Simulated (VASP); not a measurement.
# SiC (Moissanite): energy above the lowest point, EXX+RPA against volume, fitted and tested on a withheld row

System: SiC (Moissanite), 2 Si and 2 C in the cell, space group P6_3mc. From the study “SiC (Moissanite): exact exchange and RPA correlation”.

Method: exact exchange and RPA correlation on LDA orbitals, beside r2SCAN, beside HSE06; plane waves and PAW (VASP 6.6.1). LDA puts the volume 2.5 % below EXX+RPA, at roughly 1/256 of its cost. r2SCAN puts the volume 1.1 % below EXX+RPA, at roughly 1/67 of its cost. HSE06 puts the volume 1.6 % below EXX+RPA, at roughly 1/7 of its cost. Exact exchange and correlation are taken on one coarse mesh and aren't self-consistent; the correlation energy is extrapolated in the response cutoff by the program, which at the first volume adds -427 meV an atom to the value at the highest cutoff and varies with the volume; a small fit error says nothing about that part. NBANDS follows the largest plane-wave count of any k point, which rises in steps with the volume.

The table, with one value held back:

| volume (Å³/atom) | energy above the lowest point, EXX+RPA (meV/atom) |
| --- | --- |
| 9.5137 | 65.30 |
| 9.9274 | ? |
| 10.238 | 2.00 |
| 10.548 | 0.00 |
| 10.961 | 15.79 |

Q: What energy above the lowest point, EXX+RPA should the row at volume = 9.9274 Å³/atom hold? Fit a suitable law to the other rows.

**Law.** Energy against volume follows the Birch–Murnaghan form, which is a polynomial in the Eulerian strain: second order (which fixes B′ at 4), a parabola in t = (V/10.238)^(−2/3) − 1. In symbols, E = c0 + c1 t + c2 t², with energy above the lowest point, EXX+RPA in meV/atom.

**Fit.** Least squares on 4 rows gives c0 = 2.003, c1 = 429.242 and c2 = 16623.5.

| volume (Å³/atom) | t | computed | fit | computed − fit |
| --- | --- | --- | --- | --- |
| 9.5137 | 0.050132 | 65.30 | 65.300 | 0.000 |
| 10.238 | 0 | 2.00 | 2.003 | -0.003 |
| 10.548 | -0.01969 | 0.00 | -0.004 | 0.004 |
| 10.961 | -0.044472 | 15.79 | 15.791 | -0.001 |

The slope vanishes at t = -0.01291, so the minimum lies at V = 10.238 × (1 + t)^(−3/2) = 10.44 Å³/atom. There B = V d²E/dV² = (4/9)(1 + t)² (d²E/dt²) / V = 221 GPa.

Shape and fractional positions are held, so this modulus can lie above that of a cell free to relax.

**Prediction.** At volume = 9.9274 Å³/atom, t = 0.020751, so the law predicts 18.068 meV/atom. The computed value is 18.29 meV/atom, 0.222 above the prediction. The row lies between fitted rows, so this is an interpolation.

Wall times in the study that this comes from, which may hold more runs than are used here (VASP, LDA, SiC, 4 atoms, k-mesh 6×6×3, cutoff 460 eV), all on 4 MPI ranks of Intel Xeon Platinum 8259CL at 2.50GHz (Skylake/Cascade Lake), shared host:

| run | bands | screening cutoff | runs | wall time |
| --- | --- | --- | --- | --- |
| SCF | – | – | 10 | 2.4 to 3.2 s each |
| empty bands | – | – | 5 | 11 to 15 s each |
| ALGO = ACFDT | 868 | 200 eV | 1 | 9.5 min |
| ALGO = ACFDT | 896 | 200 eV | 1 | 10 min |
| ALGO = ACFDT | 940 | 200 eV | 1 | 13 min |
| ALGO = ACFDT | 972 | 200 eV | 1 | 13 min |
| ALGO = ACFDT | 1008 | 200 eV | 1 | 14 min |

Each time is that of one step. Some steps read the files of earlier runs, which need not all be listed here.

[Hosts, paths, dates, database ids (printed as entryN), source tags and the programs' standing remarks are cut or masked in the printed files.]

[Pressures printed for these runs are not shown converged in the cutoff: they can be off by several GPa and have the wrong sign.]
